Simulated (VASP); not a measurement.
# TaTc (Pm-3m) in VASP: notebook, part 2 of 2

VASP 6.6.1. The steps go on from the part before.

## 6. Relaxation of cell and atoms, BLYP+D3(BJ)

This run uses another cell than the first one, of 15.96 Å³/atom.

Input file INCAR:

```
SYSTEM = TaTc
PREC = Accurate
ENCUT = 600
EDIFF = 1E-7
ISMEAR = -1
SIGMA = 0.1
LREAL = .FALSE.
LASPH = .TRUE.
NELM = 80
ALGO = Normal
ISIF = 3
LWAVE = .FALSE.
LCHARG = .FALSE.
GGA = B5
ALDAX = 1.0
AGGAX = 1.0
AGGAC = 1.0
ALDAC = 0.0
IVDW = 12
VDW_S6 = 1.0
VDW_S8 = 2.6996
VDW_A1 = 0.4298
VDW_A2 = 4.2359
IBRION = 2
NSW = 80
EDIFFG = -0.01
```

Input file KPOINTS:

```
regular mesh
0
G
  10 10 10
  0 0 0
```

Input file POSCAR:

```
TaTc
1.0
    3.1720000000      0.0000000000      0.0000000000
    0.0000000000      3.1720000000      0.0000000000
    0.0000000000      0.0000000000      3.1720000000
Ta Tc
1 1
Direct
    0.0000000000      0.0000000000      0.0000000000
    0.5000000000      0.5000000000      0.5000000000
```

Potentials or basis: VASP PAW PBE potentials, release 64 (Ta_pv, Tc_pv).

Launch:

```sh
$ cat potpaw_PBE.64/Ta_pv/POTCAR potpaw_PBE.64/Tc_pv/POTCAR > POTCAR
$ mpirun -np 1 vasp_std > vasp.out
```

OUTCAR:

```text
SYSTEM = TaTc
   PREC = Accurate
   ENCUT = 600
   EDIFF = 1E-7
   ISMEAR = -1
   LREAL = .FALSE.
   LASPH = .TRUE.
   NELM = 80
   ISIF = 3
   GGA = B5
   IVDW = 12
   IBRION = 2
   NSW = 80
   EDIFFG = -0.01
 IVDW          = 12

 ion  position               nearest neighbor table
   1  0.000  0.000  0.000-   2 2.75   2 2.75   2 2.75   2 2.75   2 2.75   2 2.75   2 2.75   2 2.75

   2  0.500  0.500  0.500-   1 2.75   1 2.75   1 2.75   1 2.75   1 2.75   1 2.75   1 2.75   1 2.75

  LATTYP: Found a simple cubic cell.
 ALAT       =     3.1720000000

  Lattice vectors:

 A1 = (   3.1720000000,   0.0000000000,   0.0000000000)
 A2 = (   0.0000000000,   3.1720000000,   0.0000000000)
 A3 = (   0.0000000000,   0.0000000000,   3.1720000000)

Analysis of symmetry for initial positions (statically):
=====================================================================
 Subroutine PRICEL returns:
 Original cell was already a primitive cell.

 Routine SETGRP: Setting up the symmetry group for a
 simple cubic supercell.

 Subroutine GETGRP returns: Found 48 space group operations
 (whereof 48 operations were pure point group operations)
 out of a pool of 48 trial point group operations.

The static configuration has the point symmetry O_h .

Analysis of symmetry for dynamics (positions and initial velocities):
=====================================================================
 Subroutine PRICEL returns:
 Original cell was already a primitive cell.

 Routine SETGRP: Setting up the symmetry group for a
 simple cubic supercell.

 Subroutine GETGRP returns: Found 48 space group operations
 (whereof 48 operations were pure point group operations)
 out of a pool of 48 trial point group operations.

The dynamic configuration has the point symmetry O_h .

 Subroutine INISYM returns: Found 48 space group operations
 (whereof 48 operations are pure point group operations),
 and found     1 'primitive' translations

----------------------------------------------------------------------------------------

                                     Primitive cell

  volume of cell :      31.9153

  direct lattice vectors                    reciprocal lattice vectors
     3.172000000  0.000000000  0.000000000     0.315258512  0.000000000  0.000000000
     0.000000000  3.172000000  0.000000000     0.000000000  0.315258512  0.000000000
     0.000000000  0.000000000  3.172000000     0.000000000  0.000000000  0.315258512

  length of vectors
     3.172000000  3.172000000  3.172000000     0.315258512  0.315258512  0.315258512

  position of ions in fractional coordinates (direct lattice)
     0.000000000  0.000000000  0.000000000
     0.500000000  0.500000000  0.500000000

  ion indices of the primitive-cell ions
   primitive index   ion index
                 1           1
                 2           2

----------------------------------------------------------------------------------------

 KPOINTS: regular mesh

Automatic generation of k-mesh.
 Grid dimensions read from file:
 generate k-points for:   10   10   10

 Generating k-lattice:

  Cartesian coordinates                     Fractional coordinates (reciprocal lattice)
     0.031525851  0.000000000  0.000000000     0.100000000  0.000000000  0.000000000
     0.000000000  0.031525851  0.000000000     0.000000000  0.100000000  0.000000000
     0.000000000  0.000000000  0.031525851     0.000000000  0.000000000  0.100000000

  Length of vectors
     0.031525851  0.031525851  0.031525851

  Shift w.r.t. Gamma in fractional coordinates (k-lattice)
     0.000000000  0.000000000  0.000000000

 Subroutine IBZKPT returns following result:
 ===========================================

 Found     56 irreducible k-points:

 Following reciprocal coordinates:
            Coordinates               Weight
  0.000000  0.000000  0.000000      1.000000
  0.100000  0.000000  0.000000      6.000000
  0.200000  0.000000  0.000000      6.000000
  0.300000  0.000000  0.000000      6.000000
  0.400000  0.000000  0.000000      6.000000
  0.500000  0.000000  0.000000      3.000000
[... 16 lines left out ...]
  0.200000  0.100000  0.100000     24.000000
  0.300000  0.100000  0.100000     24.000000
 [... further k-points ...]
   k-points           NKPTS =     56   k-points in BZ     NKDIM =     56   number of bands    NBANDS=     16
   number of dos      NEDOS =    301   number of ions     NIONS =      2
   total plane-waves  NPLWV =  21952
   dimension x,y,z NGX =    28 NGY =   28 NGZ =   28
   dimension x,y,z NGXF=    56 NGYF=   56 NGZF=   56
   ions per type =               1   1
   NGX,Y,Z   is equivalent  to a cutoff of  14.67, 14.67, 14.67 a.u.
   NGXF,Y,Z  is equivalent  to a cutoff of  29.35, 29.35, 29.35 a.u.
 SYSTEM =  TaTc
   PREC   = accura    normal or accurate (medium, high low for compatibility)
   ISTART =      0    job   : 0-new  1-cont  2-samecut
   ICHARG =      2    charge: 1-file 2-atom 10-const
   ISPIN  =      1    spin polarized calculation?
   LNONCOLLINEAR =      F non collinear calculations
   LSORBIT =      F    spin-orbit coupling
   LASPH  =      T    aspherical Exc in radial PAW
   ENCUT  =  600.0 eV  44.10 Ry    6.64 a.u.   6.34  6.34  6.34*2*pi/ulx,y,z
   NELM   =     80;   NELMIN=  2; NELMDL= -5     # of ELM steps
   EDIFF  = 0.1E-06   stopping-criterion for ELM
   LREAL  =      F    real-space projection
   EDIFFG = -.1E-01   stopping-criterion for IOM
   NSW    =     80    number of steps for IOM
   IBRION =      2    ionic relax: 0-MD 1-quasi-New 2-CG
   NFREE  =      1    steps in history (QN), initial steepest desc. (CG)
   ISIF   =      3    stress and relaxation
   ISYM   =      2    0-nonsym 1-usesym 2-fastsym
   POTIM  = 0.5000    time-step for ionic-motion
   TEBEG  =    0.0;   TEEND  =   0.0 temperature during run
   PSTRESS=    0.0 pullay stress
   NELECT =      24.0000    total number of electrons
   NUPDOWN=      -1.0000    fix difference up-down
   EMIN   =  10.00;   EMAX   =-10.00  energy-range for DOS
   EFERMI =   0.00;   METHOD = LEGACY
   ISMEAR =    -1;   SIGMA  =   0.10  broadening in eV -4-tet -1-fermi 0-gaus
   EFERMI_NEDOS =   21; number of points for ismear=-14 and -15
   IALGO  =     38    algorithm
   IMIX   =      4    mixing-type and parameters
     AMIX     =   0.40;   BMIX     =  1.00
     AMIX_MAG =   1.60;   BMIX_MAG =  1.00
  volume/ion in A,a.u.               =      15.96       107.69
  Fermi-wavevector in a.u.,A,eV,Ry     =   1.488717  2.813267 30.154286  2.216277
  Thomas-Fermi vector in A             =   2.601716
   LORBIT       =      0    0 simple, 1 ext, 2 COOP (PROOUT), +10 PAW based schemes
   GGA     = B5    functional components
   LHFCALC =     F    Hartree Fock is set to
   AEXX    =    0.0000 exact exchange contribution
   IVDW    =    12    specifies the selected vdW correction
   LEPSILON=     F    determine dielectric tensor
   LRPA    =     F    only Hartree local field effects (RPA)
 conjugate gradient relaxation of ions
 non-spin polarized calculation
  energy-cutoff  :      600.00
  volume of cell :       31.92
 maximum number of plane-waves:      1082
 NGX is ok and might be reduce to    28
   NGX = 13   NGY = 13   NGZ = 13

--------------------------------------- Ionic step        1  -------------------------------------------

 number of electron      24.0000002 magnetization

 Free energy of the ion-electron system (eV)
  ---------------------------------------------------
  ext. energy  EPLUGINS =         0.00000000
  ---------------------------------------------------
  free energy    TOTEN  =       -20.13584833 eV

  energy without entropy =      -20.11819795  energy(sigma->0) =      -20.12702314

 E-fermi :   9.9249     XC(G=0): -12.5810

 val. band max:        9.9236526593   @ k =   0.5000   0.4000   0.0000
 cond. band min:      10.0275779220   @ k =   0.4000   0.4000   0.0000
 fundamental gap:      0.1039252627
 Fermi energy:         9.9248661044

 k-point     1 :       0.0000    0.0000    0.0000
  band No.  band energies     occupation
      1     -28.7680      2.00000
      2     -28.7680      2.00000
      3     -28.7680      2.00000
      4     -24.4062      2.00000
      5     -24.4062      2.00000
      6     -24.4062      2.00000
[... 8 lines left out ...]
     15      14.7996      0.00000
     16      14.7997      0.00000
[... 514 lines left out ...]
  energy  without entropy=      -23.2441171515  energy(sigma->0) =      -23.25273531

--------------------------------------- Ionic step        3  -------------------------------------------

 number of electron      24.0000001 magnetization

 Free energy of the ion-electron system (eV)
  ---------------------------------------------------
  ext. energy  EPLUGINS =         0.00000000
  ---------------------------------------------------
  free energy    TOTEN  =       -20.09734956 eV

  energy without entropy =      -20.07986035  energy(sigma->0) =      -20.08860496

 E-fermi :  10.0947     XC(G=0): -12.6496

 val. band max:       10.0167816604   @ k =   0.5000   0.0000   0.0000
 cond. band min:      10.0995051769   @ k =   0.5000   0.4000   0.0000
 fundamental gap:      0.0827235165
 Fermi energy:        10.0947445868

 k-point     1 :       0.0000    0.0000    0.0000
  band No.  band energies     occupation
      1     -28.6106      2.00000
      2     -28.6106      2.00000
      3     -28.6106      2.00000
      4     -24.2126      2.00000
      5     -24.2126      2.00000
      6     -24.2126      2.00000
[... 8 lines left out ...]
     15      15.0480      0.00000
     16      15.0480      0.00000
[... 470 lines left out ...]
  FREE ENERGIE OF THE ION-ELECTRON SYSTEM (eV)
  ---------------------------------------------------
  free  energy   TOTEN  =       -23.2981686303 eV

  energy  without entropy=      -23.2806794216  energy(sigma->0) =      -23.28942403

 reached required accuracy - stopping structural energy minimisation
```

OSZICAR:

```text
N       E                     dE             d eps       ncg     rms          rms(c)
DAV:   1     0.258361342442E+03    0.25836E+03   -0.15679E+04  1792   0.174E+03
DAV:   2    -0.160683453438E+02   -0.27443E+03   -0.27204E+03  2224   0.456E+02
DAV:   3    -0.211558678208E+02   -0.50875E+01   -0.50505E+01  2200   0.679E+01
[... 27 lines left out ...]
DAV:   4    -0.200950387174E+02    0.13259E-01   -0.12104E-01  1824   0.318E+00    0.608E-01
DAV:   5    -0.200973224921E+02   -0.22838E-02   -0.32935E-03  2152   0.441E-01    0.181E-01
DAV:   6    -0.200973349844E+02   -0.12492E-04   -0.18801E-03  2112   0.268E-01    0.358E-02
DAV:   7    -0.200973505494E+02   -0.15565E-04   -0.46194E-05  2016   0.614E-02    0.138E-02
DAV:   8    -0.200973495414E+02    0.10080E-05   -0.46160E-06  1936   0.211E-02    0.184E-03
DAV:   9    -0.200973495626E+02   -0.21237E-07   -0.59264E-07  1776   0.492E-03
   3 F= -.23298169E+02 E0= -.23289424E+02  d E =-.442251E-02
```

CONTCAR:

```text
TaTc
   1.00000000000000
     3.1585346003617758    0.0000000000000000   -0.0000000000000000
     0.0000000000000000    3.1585346003617758    0.0000000000000000
    -0.0000000000000000    0.0000000000000000    3.1585346003617758
  Ta              Tc
     1     1
Direct
     0.0000000000000000    0.0000000000000000    0.0000000000000000
     0.5000000000000000    0.5000000000000000    0.5000000000000000

  0.00000000E+00  0.00000000E+00  0.00000000E+00
  0.00000000E+00  0.00000000E+00  0.00000000E+00
```

It took 52 s on 1 thread of Intel Xeon 6975P-C (Granite Rapids), shared host; peak memory 0.2 GiB.

What came out:

| Quantity | Value |
| --- | --- |
| Free energy | -23.2982 eV |
| Relaxed volume | 15.76 Å³/atom |
| Relaxed cell | a = 3.159 Å, b = 3.159 Å, c = 3.159 Å, α = 90.00°, β = 90.00°, γ = 90.00° |
| Space group after relaxing (to 0.1 Å) | Pm-3m (No. 221) |
| Energy gained by relaxing | 2.2 meV/atom |
| Ionic steps | 3 |
| Pressure after relaxing | -0.1 GPa |
| Band gap on the k mesh | zero (bands 12 and 13 overlap by 1.99 eV) |
| Dispersion energy per atom | -1.600 eV |

The path:
| step | energy change (eV) | largest force (eV/Å) | pressure (GPa) | volume (Å³) |
| --- | --- | --- | --- | --- |
| 1 | 0.0000 | 0.0000 | -3.41 | 31.92 |
| 2 | 0.0324 | 0.0000 | 10.76 | 30.37 |
| 3 | -0.0044 | 0.0000 | -0.06 | 31.51 |

Final structure:
```
Ta Tc
1.0
     3.15853    0.00000    0.00000
     0.00000    3.15853    0.00000
     0.00000    0.00000    3.15853
Ta Tc
1 1
Direct
  0.00000 0.00000 0.00000
  0.50000 0.50000 0.50000
```

Caveat: the PAW data sets were made with another functional, which shifts forces and pressure a little; spin-orbit coupling is left out, which moves the levels of the heavy elements.

## 7. Relaxation of cell and atoms, PBEsol

This run uses another cell than the first one, of 15.96 Å³/atom.

Input file INCAR:

```
PREC     = Accurate       # precision mode
ENCUT    = 600            # plane-wave cutoff, eV
EDIFF    = 1E-6           # SCF threshold, eV
ISMEAR   = -1             # smearing method
SIGMA    = 0.1            # smearing width, eV
LREAL    = F              # projectors in reciprocal space
LASPH    = T              # aspherical terms in the spheres
NELM     = 100            # most SCF steps
ALGO     = Normal         # electronic algorithm
ISIF     = 3              # what is computed and relaxed
LWAVE    = F              # write WAVECAR
LCHARG   = F              # write CHGCAR
GGA      = PS             # functional
IBRION   = 2              # ionic algorithm
NSW      = 80             # ionic steps
EDIFFG   = -0.01          # ionic threshold
```

Input file KPOINTS:

```
Automatic mesh
0
Gamma
  10 10 10
```

POSCAR is that of step 6.

Launch:

```sh
$ cat potpaw_PBE.64/Ta_pv/POTCAR potpaw_PBE.64/Tc_pv/POTCAR > POTCAR
$ mpirun -np 1 vasp_std > vasp.out
```

It took 38 s on 1 thread of Intel Xeon 6975P-C (Granite Rapids), shared host; peak memory 0.19 GiB.

It converged, with:

| Quantity | Value |
| --- | --- |
| Free energy | -24.7874 eV |
| Relaxed volume | 15.67 Å³/atom |
| Relaxed cell | a = 3.153 Å, b = 3.153 Å, c = 3.153 Å, α = 90.00°, β = 90.00°, γ = 90.00° |
| Space group after relaxing (to 0.1 Å) | Pm-3m (No. 221) |
| Energy gained by relaxing | 4.5 meV/atom |
| Ionic steps | 4 |
| Pressure after relaxing | 0.0 GPa |
| Band gap on the k mesh | zero (bands 12 and 13 overlap by 1.89 eV) |

The path:
```
step  energy change (eV)  largest force (eV/Å)  pressure (GPa)  volume (Å³)
   1              0.0000                0.0000           -4.89        31.92
   2              0.0707                0.0000           16.53        29.72
   3             -0.0090                0.0000           -0.10        31.35
   4             -0.0090                0.0000           -0.02        31.34
```

Final structure:
```
Ta Tc
1.0
     3.15273    0.00000    0.00000
     0.00000    3.15273    0.00000
     0.00000    0.00000    3.15273
Ta Tc
1 1
Direct
  0.00000 0.00000 0.00000
  0.50000 0.50000 0.50000
```

Levels at points of the mesh, in eV from the Fermi level:
| k point | band 10 | band 11 | band 12 | band 13 | band 14 | band 15 |
| --- | --- | --- | --- | --- | --- | --- |
| (0.00, 0.00, 0.00) | -1.29 | -1.29 | -1.29 | 2.12 | 2.12 | 5.19 |
| (0.50, 0.00, 0.00) | -1.99 | -1.17 | -1.17 | 0.06 | 0.55 | 0.55 |
| (0.50, 0.50, 0.00) | -3.31 | 1.28 | 1.35 | 1.35 | 1.48 | 2.67 |
| (0.50, 0.50, 0.50) | -2.31 | -2.31 | -2.31 | 1.39 | 1.39 | 4.98 |

Caveat: the PAW data sets were made with another functional, which shifts forces and pressure a little; spin-orbit coupling is left out, which moves the levels of the heavy elements.

## 8. Summary

| task | level | cell | cutoff (eV) | gap on the mesh (eV) | pressure (GPa) | relaxed volume (Å³/atom) |
| --- | --- | --- | --- | --- | --- | --- |
| single point | PBEsol+D3(BJ) | a = 3.126 Å, 2 atoms | 520 | none | 0.0 | - |
| single point | BLYP+D3(BJ) | a = 3.154 Å, 2 atoms | 520 | none | 1.0 | - |
| single point | PBEsol | a = 3.153 Å, 2 atoms | 520 | none | 0.0 | - |
| relaxation of cell and atoms | PBEsol+D3(BJ) | relaxed from a = 3.172 Å, 2 atoms | 600 | none | -0.1 | 15.28 |
| relaxation of cell and atoms | BLYP+D3(BJ) | relaxed from a = 3.172 Å, 2 atoms | 600 | none | -0.1 | 15.76 |
| relaxation of cell and atoms | PBEsol | relaxed from a = 3.172 Å, 2 atoms | 600 | none | 0.0 | 15.67 |

Alike in all rows: potentials or basis VASP PAW PBE potentials, release 64 (Ta_pv, Tc_pv); no spin polarisation; k mesh 10 × 10 × 10; smearing fermi-dirac 0.1 eV.

Caveats: the PAW data sets were made with another functional, which shifts forces and pressure a little; spin-orbit coupling is left out, which moves the levels of the heavy elements.

Total energies depend on the potentials used, so only differences within one code and one set of settings carry meaning.
